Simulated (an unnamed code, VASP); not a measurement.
# Cross-check of MoP between VASP and the unnamed code, part 2 of 2

One calculation is typed for both programs; each brings its own data sets. How far apart do they land? The structure shown comes from an earlier run, which isn't shown and may have moved the atoms alone.

VASP 6.6.1 and the unnamed code.

So far: Set-up; the unnamed code: elastic constants, PBE.

### 3. VASP: elastic constants, PBE

Level of this step: PBE; plane waves and PAW (Mo_sv, P) (VASP).

The same cell, functional, mesh and smearing now go to VASP, with its own data sets.

Lines of VASP's logs that name or quote its potential files are left out.

Input file INCAR:

```
SYSTEM = MoP
PREC = Accurate
ENCUT = 500
EDIFF = 1E-08
NELM = 120
ISMEAR = -1
SIGMA = 0.15
LREAL = .FALSE.
ALGO = Normal
GGA = PE
NBANDS = 15
LASPH = .TRUE.
LORBIT = 11
LWAVE = .FALSE.
LCHARG = .FALSE.
ISIF = 3
IBRION = 6
NFREE = 2
POTIM = 0.015
NSW = 1
GGA_COMPAT = .FALSE.
KPAR = 2
```

Input file POSCAR:

```
MoP
1.0
    3.2443438637      0.0000000000      0.0000000000
   -1.6221719319      2.8096842046      0.0000000000
    0.0000000000      0.0000000000      3.1928497318
Mo P
1 1
Direct
    0.0000000000      0.0000000000      0.0000000000
    0.3333333333      0.6666666667      0.5000000000
```

Input file KPOINTS:

```
Automatic mesh
0
Gamma
18 18 16
0 0 0
```

Potentials, in the order of the species: Mo_sv and P (PBE family, release 64).

On the command line:

```
$ mpirun -np 2 vasp_std
```

Numbers of over 12 decimals in the logs are rounded to 6 here.

What it wrote:

```text
[banner, memory and clock lines left out]
running    2 mpi-ranks, on    1 nodes
 distrk:  each k-point on    1 cores,    2 groups
 distr:  one band on    1 cores,    1 groups

 POSCAR found type information on POSCAR MoP
 POSCAR found :  2 types and       2 ions
 LDA part: xc-table for (Slater+PW92), standard interpolation
 POSCAR, INCAR and KPOINTS ok, starting setup
 FFT: planning ... GRIDC
 FFT: planning ... GRID_SOFT
 FFT: planning ... GRID
 WAVECAR not read
 entering main loop
       N       E                     dE             d eps       ncg     rms          rms(c)
DAV:   1     0.115158708272E+03    0.11516E+03   -0.98046E+03 10014   0.117E+03
DAV:   2    -0.163095318718E+02   -0.13147E+03   -0.12837E+03 12426   0.321E+02
DAV:   3    -0.187165876154E+02   -0.24071E+01   -0.23902E+01 11985   0.418E+01
DAV:   4    -0.187281525960E+02   -0.11565E-01   -0.11562E-01 12307   0.330E+00
DAV:   5    -0.187282521245E+02   -0.99529E-04   -0.99527E-04 12181   0.290E-01    0.210E+01
DAV:   6    -0.177496504133E+02    0.97860E+00   -0.42789E+00 10977   0.174E+01    0.490E+00
DAV:   7    -0.177100819482E+02    0.39568E-01   -0.22166E-01 10242   0.404E+00    0.383E+00
DAV:   8    -0.176996225516E+02    0.10459E-01   -0.30711E-02 12657   0.144E+00    0.297E-01
DAV:   9    -0.176995860066E+02    0.36545E-04   -0.62499E-04 10991   0.239E-01    0.189E-01
DAV:  10    -0.176996244035E+02   -0.38397E-04   -0.23958E-04 12251   0.149E-01    0.283E-02
DAV:  11    -0.176996237950E+02    0.60851E-06   -0.19614E-05 11194   0.426E-02    0.198E-02
DAV:  12    -0.176996233839E+02    0.41111E-06   -0.11687E-06 12279   0.855E-03    0.151E-03
DAV:  13    -0.176996232319E+02    0.15197E-06   -0.46233E-08 11047   0.199E-03    0.894E-04
DAV:  14    -0.176996232219E+02    0.10084E-07   -0.31908E-09  6682   0.459E-04    0.145E-04
DAV:  15    -0.176996232281E+02   -0.62269E-08   -0.81974E-10  5359   0.285E-04
   1 F= -.17699623E+02 E0= -.17669233E+02  d E =-.607808E-01
[... from here on, the cycles between the ionic steps are left out ...]
   2 F= -.17692968E+02 E0= -.17661476E+02  d E =-.629838E-01
   3 F= -.17691768E+02 E0= -.17662348E+02  d E =-.588388E-01
  13 F= -.17696225E+02 E0= -.17665853E+02  d E =-.607454E-01
  14 F= -.17698104E+02 E0= -.17667718E+02  d E =-.607725E-01
  15 F= -.17698104E+02 E0= -.17667717E+02  d E =-.607726E-01
  16 F= -.17698182E+02 E0= -.17667768E+02  d E =-.608286E-01
  17 F= -.17698182E+02 E0= -.17667768E+02  d E =-.608285E-01
  18 F= -.17698104E+02 E0= -.17667718E+02  d E =-.607726E-01
  19 F= -.17698104E+02 E0= -.17667718E+02  d E =-.607726E-01
  20 F= -.17698183E+02 E0= -.17667768E+02  d E =-.608286E-01
 Finite differences progress:
  Degree of freedom:  10/ 10
  Displacement:        1/  2
  Total:              19/ 20
 bond charge predicted
       N       E                     dE             d eps       ncg     rms          rms(c)
DAV:   1    -0.176983705829E+02   -0.18797E-03   -0.28964E-01 16409   0.235E+00    0.220E-01
DAV:   2    -0.176983240638E+02    0.46519E-04   -0.81730E-03 18572   0.607E-01    0.736E-02
DAV:   3    -0.176981793436E+02    0.14472E-03   -0.49732E-04 18182   0.159E-01    0.265E-02
DAV:   4    -0.176981829059E+02   -0.35623E-05   -0.47821E-05 19174   0.528E-02    0.170E-02
DAV:   5    -0.176981826983E+02    0.20764E-06   -0.15063E-06 18530   0.158E-02    0.298E-03
DAV:   6    -0.176981826136E+02    0.84638E-07   -0.38397E-07 19174   0.460E-03    0.149E-03
DAV:   7    -0.176981826149E+02   -0.12637E-08   -0.51905E-08 16983   0.215E-03
  21 F= -.17698183E+02 E0= -.17667768E+02  d E =-.608286E-01
 Finite differences progress:
  Degree of freedom:  10/ 10
  Displacement:        2/  2
  Total:              20/ 20
```

OUTCAR, selected parts (step 3):

```text
ion  position               nearest neighbor table
   1  0.000  0.000  0.000-   2 2.46   2 2.46   2 2.46   2 2.46   2 2.46   2 2.46
   2  0.333  0.667  0.500-   1 2.46   1 2.46   1 2.46   1 2.46   1 2.46   1 2.46

  LATTYP: Found a hexagonal cell.
 ALAT       =     3.2443438637
 C/A-ratio  =     0.9841280289

 Subroutine GETGRP returns: Found 12 space group operations
 (whereof 12 operations were pure point group operations)

The static configuration has the point symmetry D_3h.

 Found    333 irreducible k-points:

   k-points           NKPTS =    333   k-points in BZ     NKDIM =    333   number of bands    NBANDS=     15

   dimension x,y,z NGX =    24 NGY =   24 NGZ =   24
   dimension x,y,z NGXF=    48 NGYF=   48 NGZF=   48

   ENCUT  =  500.0 eV  36.75 Ry    6.06 a.u.   5.92  5.92  5.82*2*pi/ulx,y,z

   NELECT =      19.0000    total number of electrons

 k-points in reciprocal lattice and weights: Automatic mesh
   0.00000000  0.00000000  0.00000000       0.000
   0.05555556  0.00000000  0.00000000       0.001
   0.11111111  0.00000000  0.00000000       0.001
   0.16666667  0.00000000  0.00000000       0.001
   0.22222222 -0.00000000  0.00000000       0.001
   0.27777778  0.00000000  0.00000000       0.001
   0.33333333  0.00000000  0.00000000       0.001
   0.38888889  0.00000000  0.00000000       0.001
   0.44444444 -0.00000000  0.00000000       0.001
[...]
0.33333333  0.27777778  0.50000000       0.002
   0.33333333  0.33333333  0.50000000       0.000

 average (electrostatic) potential at core
       1 -70.1969       2 -77.5386

 E-fermi :  11.7215

 k-point     1 :       0.0000    0.0000    0.0000
  band No.  band energies     occupation
    ...
      5      -2.1206      2.00000
      6       7.6130      2.00000
      7       8.4168      2.00000
      8       8.4168      2.00000
      9      11.0603      1.97592
     10      11.9800      0.30275
     11      11.9800      0.30275
     12      15.7764      0.00000
     13      15.7764      0.00000
     14      17.1773      0.00000
    ...

 k-point     2 :       0.0556    0.0000    0.0000
  band No.  band energies     occupation
    ...
      5      -2.0649      2.00000
      6       7.5854      2.00000
      7       8.3618      2.00000
      8       8.4647      2.00000
      9      10.6795      1.99808
     10      11.9575      0.34341
     11      12.4048      0.02079
     12      15.5191      0.00000
     13      15.6613      0.00000
     14      17.3931      0.00000
    ...

 k-point     3 :       0.1111    0.0000    0.0000
  band No.  band energies     occupation
    ...
      5      -1.9004      2.00000
      6       7.4279      2.00000
      7       8.2952      2.00000
      8       8.6053      2.00000
      9      10.0915      1.99996
     10      11.8936      0.48198
     11      13.1187      0.00018
     12      14.9214      0.00000
     13      15.3651      0.00000
     14      17.9209      0.00000
    ...

  Total        0.0284326      0.0284326      0.0273396     -0.0000000      0.0000000     -0.0000000
  in kB        1.5651779      1.5651779      1.5050098     -0.0000000      0.0000000     -0.0000000
  external PRESSURE =       1.5451219 kB  Pullay stress =       0.0000000 kB

  energy-cutoff  :      500.00
  volume of cell :       29.10
      direct lattice vectors                 reciprocal lattice vectors
     3.244343864  0.000000000  0.000000000     0.308228733  0.177955942  0.000000000
    -1.622171932  2.809684205  0.000000000     0.000000000  0.355911884  0.000000000
     0.000000000  0.000000000  3.192849732     0.000000000  0.000000000  0.313199832

 POSITION                                       TOTAL-FORCE (eV/Angst)
 -----------------------------------------------------------------------------------
      0.00000      0.00000      0.00000        -0.000000      0.000000     -0.193794
     -0.00000      1.87312      1.58142         0.000000     -0.000000      0.193794
 -----------------------------------------------------------------------------------
    total drift:                               -0.000000     -0.000000      0.000161

  FREE ENERGIE OF THE ION-ELECTRON SYSTEM (eV)
  ---------------------------------------------------
  free  energy   TOTEN  =       -17.6981826149 eV

  energy  without entropy=      -17.6373539933  energy(sigma->0) =      -17.66776830

  SYMMETRIZED ELASTIC MODULI (kBar)
 Direction    XX          YY          ZZ          XY          YZ          ZX
 --------------------------------------------------------------------------------
 XX        3554.7321    992.5232   1526.9196     -0.0000      0.0000      0.0000
 YY         992.5232   3554.7321   1526.9196     -0.0000     -0.0000      0.0000
 ZZ        1526.9196   1526.9196   4766.6429     -0.0000      0.0000      0.0000
 XY          -0.0000     -0.0000     -0.0000   1281.1044      0.0000      0.0000
 YZ           0.0000     -0.0000      0.0000      0.0000   1670.8300     -0.0000
 ZX           0.0000      0.0000      0.0000     -0.0000     -0.0000   1670.8297
 --------------------------------------------------------------------------------

 Eigenvectors and eigenvalues of the dynamical matrix
 ----------------------------------------------------

   1 f  =   11.925008 THz    74.927033 2PiTHz  397.775437 cm-1    49.317846 meV
             X         Y         Z           dx          dy          dz
      0.000000  0.000000  0.000000     0.264348   -0.417397   -0.000000
     -0.000000  1.873123  1.596425    -0.465184    0.734509   -0.000000

   2 f  =   11.925008 THz    74.927033 2PiTHz  397.775437 cm-1    49.317846 meV
             X         Y         Z           dx          dy          dz
      0.000000  0.000000  0.000000    -0.417397   -0.264348   -0.000000
     -0.000000  1.873123  1.596425     0.734509    0.465184   -0.000000

   3 f  =   11.613977 THz    72.972769 2PiTHz  387.400569 cm-1    48.031527 meV
             X         Y         Z           dx          dy          dz
      0.000000  0.000000  0.000000    -0.000000    0.000000   -0.494029
     -0.000000  1.873123  1.596425     0.000000    0.000000    0.869445

   4 f/i=    0.000135 THz     0.000845 2PiTHz    0.004488 cm-1     0.000556 meV
             X         Y         Z           dx          dy          dz
      0.000000  0.000000  0.000000     0.000000    0.000000   -0.869445
     -0.000000  1.873123  1.596425     0.000000    0.000000   -0.494029

   5 f/i=    0.000622 THz     0.003907 2PiTHz    0.020743 cm-1     0.002572 meV
             X         Y         Z           dx          dy          dz
      0.000000  0.000000  0.000000    -0.263635   -0.828491   -0.000000
     -0.000000  1.873123  1.596425    -0.149815   -0.470803   -0.000000

   6 f/i=    0.000622 THz     0.003907 2PiTHz    0.020743 cm-1     0.002572 meV
             X         Y         Z           dx          dy          dz
      0.000000  0.000000  0.000000     0.828491   -0.263635   -0.000000
     -0.000000  1.873123  1.596425     0.470803   -0.149815   -0.000000

 ELASTIC MODULI CONTR FROM IONIC RELAXATION (kBar)
 Direction    XX          YY          ZZ          XY          YZ          ZX
 --------------------------------------------------------------------------------
 XX        -203.1891    203.1891      0.0000      0.0000      0.0000      0.0000
 YY         203.1891   -203.1891      0.0000      0.0000     -0.0000     -0.0000
 ZZ           0.0000      0.0000     -0.0000     -0.0000      0.0000     -0.0000
 XY           0.0000      0.0000     -0.0000   -203.1891      0.0000     -0.0000
 YZ           0.0000     -0.0000      0.0000      0.0000     -0.0000     -0.0000
 ZX           0.0000     -0.0000     -0.0000     -0.0000     -0.0000     -0.0000
 --------------------------------------------------------------------------------

 TOTAL ELASTIC MODULI (kBar)
 Direction    XX          YY          ZZ          XY          YZ          ZX
 --------------------------------------------------------------------------------
 XX        3351.5430   1195.7124   1526.9196     -0.0000      0.0000      0.0000
 YY        1195.7124   3351.5430   1526.9196     -0.0000     -0.0000      0.0000
 ZZ        1526.9196   1526.9196   4766.6429     -0.0000      0.0000     -0.0000
 XY          -0.0000     -0.0000     -0.0000   1077.9153      0.0000      0.0000
 YZ           0.0000     -0.0000      0.0000      0.0000   1670.8300     -0.0000
 ZX           0.0000     -0.0000     -0.0000     -0.0000     -0.0000   1670.8297
 --------------------------------------------------------------------------------

 total charge
# of ion       s       p       d       tot
------------------------------------------
    1        2.269   6.188   4.102  12.560
    2        1.013   1.507   0.000   2.520
--------------------------------------------------
tot          3.282   7.695   4.102  15.079

[... 3 further parts left out ...]
```

This run has no spin polarisation. Its electron count is odd, so without a moment it is a metal by construction.

Levels, forces or a CONTCAR printed for this step are those of its last displaced cell, not of the structure at rest.

### 4. Comparison

Known differences besides the potentials themselves: the cutoff is 420 eV in the unnamed code and 500 eV in VASP; VASP takes each elastic constant from one size of strain, the unnamed code from those that its log lists. Total energies have different zeros and are not compared.

The two programs side by side:

```
 quantity  unnamed  VASP  difference
C11 (GPa)   334.8  335.1     -0.10 %
C22 (GPa)   334.8  335.1     -0.10 %
C33 (GPa)   476.8  476.7     +0.02 %
C12 (GPa)   119.5  119.6     -0.08 %
C13 (GPa)   152.6  152.7     -0.08 %
C23 (GPa)   152.6  152.7     -0.08 %
C44 (GPa)   167.5  167.1     +0.25 %
C55 (GPa)   167.5  167.1     +0.25 %
C66 (GPa)   107.7  107.8     -0.11 %
```

### 5. Results

```json
{
 "difference in C44 (elastic constants, PBE)": "0.25 %"
}
```

What this shows: The difference in C44 is 0.25 % (elastic constants, PBE), within the 5 % picked in this series as the mark of a large difference. Such differences can come from data sets, numerical settings and the points named under the comparisons, not from the functional's error against experiment.

[Lines on the potential files, build, host, timing and source positions are cut from VASP's logs without a mark.]

[Logs are printed without paths, hosts, clocks, repeated set-up lines and the standing remarks that a program may print on its own settings, such as how far it seeks lower states.]

[Hosts, paths, dates, database ids (printed as entryN), source tags and the programs' standing remarks are cut or masked in the printed files.]

[VASP runs that did not converge can be left out without a line of their own.]
